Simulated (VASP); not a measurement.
Here is a VASP 6.6.1 calculation.

INCAR

```
PREC     = Accurate       # precision mode
ENCUT    = 600            # plane-wave cutoff, eV
EDIFF    = 1E-6           # SCF threshold, eV
ISMEAR   = -1             # smearing method
SIGMA    = 0.1            # smearing width, eV
LREAL    = F              # projectors in reciprocal space
LASPH    = T              # aspherical terms in the spheres
NELM     = 80             # most SCF steps
ALGO     = Normal         # electronic algorithm
ISIF     = 3              # what is computed and relaxed
LWAVE    = F              # write WAVECAR
LCHARG   = F              # write CHGCAR
GGA      = PS             # functional
IBRION   = 2              # ionic algorithm
NSW      = 100            # ionic steps
EDIFFG   = -0.01          # ionic threshold
```

File KPOINTS:

```
Automatic mesh
0
Gamma
  5 5 6
```

The input POSCAR:

```
SrHg2
1.0
    5.0153195696      0.0000000000      0.0000000000
   -2.5076597848      4.3433941554      0.0000000000
    0.0000000000      0.0000000000      4.0164133700
Sr Hg
1 2
Direct
   -0.0303120800      0.0001979900     -0.0190211400
    0.6618092667      0.3391314333      0.4813730500
    0.3288010833      0.6286015467      0.5211245200
```

Potentials or basis: VASP PAW PBE potentials, release 64 (Sr_sv, Hg).

The run is started by

```sh
$ cat potpaw_PBE.64/Sr_sv/POTCAR potpaw_PBE.64/Hg/POTCAR > POTCAR
$ mpirun -np 1 vasp_std > vasp.out
```

Question: Predict the relaxed volume.

Answer: 27.93 Å³/atom.

Question: Estimate the space group after relaxing (to 0.1 Å).

Answer: P6/mmm (No. 191).

Question: Predict the relaxed cell.

Answer: a = 4.952 Å, b = 4.951 Å, c = 3.947 Å, α = 89.95°, β = 90.03°, γ = 120.00°.

Question: Predict the band gap on the k mesh.

Answer: Zero (bands 17 and 18 overlap by 2.10 eV).

Final structure:
```yaml
crystal:
  lattice:
    - [4.95206, 0.00169, -0.00078]
    - [-2.47670, 4.28661, 0.00203]
    - [-0.00163, 0.00110, 3.94651]
  atoms:
    - { symbol: Sr, position: [0.98693, 0.98928, 0.99441] }
    - { symbol: Hg, position: [0.65338, 0.32277, 0.49383] }
    - { symbol: Hg, position: [0.31999, 0.65589, 0.49523] }
```

Caveat: the PAW data sets were made with another functional, which shifts forces and pressure a little; spin-orbit coupling is left out, which moves the levels of the heavy elements.

The PBEsol cell relaxation behind this (3 atoms in its input) needed 22 min of wall time on one MPI rank of virtual AMD Turin. The host was shared with other jobs.
